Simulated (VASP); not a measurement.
# Zr3Ru (I4/mmm) in VASP: a series of runs, part 2 of 2

VASP 6.6.1. Earlier steps stand in the parts before.

## 3. Single point, PBE (Rh replaced by Ru, lengths x 1.004, strained)

INCAR reads:

```
SYSTEM = Zr3Ru
PREC = Accurate
ENCUT = 520
EDIFF = 1E-7
ISMEAR = 0
SIGMA = 0.1
LREAL = .FALSE.
LASPH = .TRUE.
NELM = 100
ALGO = Normal
ISIF = 2
LWAVE = .FALSE.
LCHARG = .FALSE.
GGA = PE
NBANDS = 33
```

KPOINTS reads:

```
Automatic mesh
0
G
  6 6 6
  0 0 0
```

POSCAR reads:

```
Zr3Ru
1.0
   -2.0723359623      2.0723359623      5.1835157354
    2.0723359623     -2.0723359623      5.1835157354
    2.0723359623      2.0723359623     -5.1835157354
Zr Ru
3 1
Direct
    0.7500000000      0.2500000000      0.5000000000
    0.2500000000      0.7500000000      0.5000000000
    0.5000000000      0.5000000000      0.0000000000
    0.0000000000      0.0000000000      0.0000000000
```

Potentials or basis: VASP PAW PBE potentials, release 64 (Zr_sv, Ru_pv).

Run with:

```bash
$ cat potpaw_PBE.64/Zr_sv/POTCAR potpaw_PBE.64/Ru_pv/POTCAR > POTCAR
$ mpirun -np 1 vasp_std > vasp.out
```

OUTCAR:

```text
SYSTEM = Zr3Ru
   PREC = Accurate
   ENCUT = 520
   EDIFF = 1E-7
   ISMEAR = 0
   LREAL = .FALSE.
   LASPH = .TRUE.
   NELM = 100
   ISIF = 2
   GGA = PE

 ion  position               nearest neighbor table
   1  0.750  0.250  0.500-   2 2.93   2 2.93   2 2.93   2 2.93   4 3.32   3 3.32   4 3.32   4 3.32
                             3 3.32   3 3.32   4 3.32   3 3.32
   2  0.250  0.750  0.500-   1 2.93   1 2.93   1 2.93   1 2.93   4 3.32   3 3.32   4 3.32   3 3.32
                             4 3.32   4 3.32   3 3.32   3 3.32
   3  0.500  0.500  0.000-   4 2.93   4 2.93   4 2.93   4 2.93   2 3.32   1 3.32   2 3.32   1 3.32
                             2 3.32   2 3.32   1 3.32   1 3.32
   4  0.000  0.000  0.000-   3 2.93   3 2.93   3 2.93   3 2.93   2 3.32   1 3.32   2 3.32   2 3.32
                             1 3.32   1 3.32   2 3.32   1 3.32

  LATTYP: Found a body centered tetragonal cell.
 ALAT       =     4.1446719246
 C/A-ratio  =     2.5012912142

  Lattice vectors:

 A1 = (  -2.0723359623,   2.0723359623,   5.1835157354)
 A2 = (   2.0723359623,  -2.0723359623,   5.1835157354)
 A3 = (   2.0723359623,   2.0723359623,  -5.1835157354)

Analysis of symmetry for initial positions (statically):
=====================================================================
 Subroutine PRICEL returns:
 Original cell was already a primitive cell.

 Routine SETGRP: Setting up the symmetry group for a
 body centered tetragonal supercell.

 Subroutine GETGRP returns: Found 16 space group operations
 (whereof 16 operations were pure point group operations)
 out of a pool of 16 trial point group operations.

The static configuration has the point symmetry D_4h.

Analysis of symmetry for dynamics (positions and initial velocities):
=====================================================================
 Subroutine PRICEL returns:
 Original cell was already a primitive cell.

 Routine SETGRP: Setting up the symmetry group for a
 body centered tetragonal supercell.

 Subroutine GETGRP returns: Found 16 space group operations
 (whereof 16 operations were pure point group operations)
 out of a pool of 16 trial point group operations.

[... 121 lines left out ...]
   IALGO  =     38    algorithm
   IMIX   =      4    mixing-type and parameters
     AMIX     =   0.40;   BMIX     =  1.00
     AMIX_MAG =   1.60;   BMIX_MAG =  1.00
  volume/ion in A,a.u.               =      22.26       150.22
  Fermi-wavevector in a.u.,A,eV,Ry     =   1.350610  2.552283 24.819027  1.824147
  Thomas-Fermi vector in A             =   2.478100
   LORBIT       =      0    0 simple, 1 ext, 2 COOP (PROOUT), +10 PAW based schemes
   GGA     = PE    functional components
   LHFCALC =     F    Hartree Fock is set to
   AEXX    =    0.0000 exact exchange contribution
   IVDW    =     0    specifies the selected vdW correction
   LEPSILON=     F    determine dielectric tensor
   LRPA    =     F    only Hartree local field effects (RPA)
 non-spin polarized calculation
 Gauss-broadening in eV      SIGMA  =   0.10
  energy-cutoff  :      520.00
  volume of cell :       89.04
 maximum number of plane-waves:      2414
 NGX is ok and might be reduce to    48
   NGX = 23   NGY = 23   NGZ = 23

 number of electron      50.0000001 magnetization

 Free energy of the ion-electron system (eV)
  ---------------------------------------------------
  ext. energy  EPLUGINS =         0.00000000
  ---------------------------------------------------
  free energy    TOTEN  =       -34.77085689 eV

  energy without entropy =      -34.74054920  energy(sigma->0) =      -34.75570304

 E-fermi :   8.5010     XC(G=0): -11.2703

 val. band max:        8.4793084805   @ k =   0.5000   0.3333  -0.0000
 cond. band min:       8.5178998885   @ k =   0.1667  -0.0000   0.0000
 fundamental gap:      0.0385914080
 Fermi energy:         8.5009731698

 k-point     1 :       0.0000    0.0000    0.0000
  band No.  band energies     occupation
      1     -40.4384      2.00000
      2     -40.0876      2.00000
      3     -39.8377      2.00000
      4     -33.5120      2.00000
      5     -33.5120      2.00000
      6     -33.4891      2.00000
[... 853 lines left out ...]
     32      11.9333      0.00000
     33      12.3385      0.00000

 [... further k-points ...]
[... 5 lines left out ...]
  --------------------------------------------------------------------------------------
  -------------------------------------------------------------------------------------
  Total       -6.6651848     -6.6651848     -4.7349602      0.0000000      0.0000000      0.0000000
  in kB     -119.9272953   -119.9272953    -85.1965826      0.0000000      0.0000000      0.0000000
  external PRESSURE =    -108.3503911 kB  Pullay stress =       0.0000000 kB

 VOLUME and BASIS-vectors are now :
 -----------------------------------------------------------------------------
  energy-cutoff  :      520.00
  volume of cell :       89.04
      direct lattice vectors                 reciprocal lattice vectors
    -2.072335962  2.072335962  5.183515735     0.000000000  0.241273620  0.096459628
     2.072335962 -2.072335962  5.183515735     0.241273620  0.000000000  0.096459628
     2.072335962  2.072335962 -5.183515735     0.241273620  0.241273620  0.000000000

 POSITION                                       TOTAL-FORCE (eV/Angst)
 -----------------------------------------------------------------------------------
      0.00000      2.07234      2.59176        -0.000000      0.000000     -0.000000
      2.07234      0.00000      2.59176         0.000000     -0.000000      0.000000
      0.00000      0.00000      5.18352         0.000000      0.000000     -0.000000
      0.00000      0.00000      0.00000         0.000000      0.000000     -0.000000
 -----------------------------------------------------------------------------------
    total drift:                                0.000000     -0.000000      0.000000

  FREE ENERGIE OF THE ION-ELECTRON SYSTEM (eV)
  ---------------------------------------------------
  free  energy   TOTEN  =       -34.7708568889 eV

  energy  without entropy=      -34.7405491994  energy(sigma->0) =      -34.75570304
```

stdout:

```text
POSCAR found type information on POSCAR ZrRu
 POSCAR found :  2 types and       4 ions
 scaLAPACK will be used
 LDA part: xc-table for (Slater+PW92), standard interpolation
 POSCAR, INCAR and KPOINTS ok, starting setup
 FFT: planning ... GRIDC
 FFT: planning ... GRID_SOFT
 FFT: planning ... GRID
 WAVECAR not read
 entering main loop
```

Wall time 2.6 min (1 thread of Intel Xeon Platinum 8488C (Sapphire Rapids), shared host); peak memory 0.35 GiB.

Results:

```yaml
Free_energy: -34.7709 eV
Pressure: -10.8 GPa
Band_gap_on_the_k_mesh: zero (bands 25 and 26 overlap by 0.44 eV)
```

Levels at points of the mesh, in eV from the Fermi level:
```
           k point  band 23  band 24  band 25  band 26  band 27  band 28
(0.00, 0.00, 0.00)    -0.88    -0.18    -0.18    -0.16     1.05     1.43
(0.50, 0.00, 0.00)    -1.10    -0.50    -0.21     0.08     0.25     1.05
(0.50, 0.50, 0.00)    -0.78    -0.56    -0.31    -0.07     1.11     1.47
(0.50, 0.50, 0.50)    -1.22    -1.10     0.08     1.04     1.04     2.35
```

Caveat: the cell differs from its parent crystal (Rh replaced by Ru, lengths x 1.004, strained); the cell stands under tension.

The gap in the log of VASP goes by the Fermi energy; the results here count the filled bands.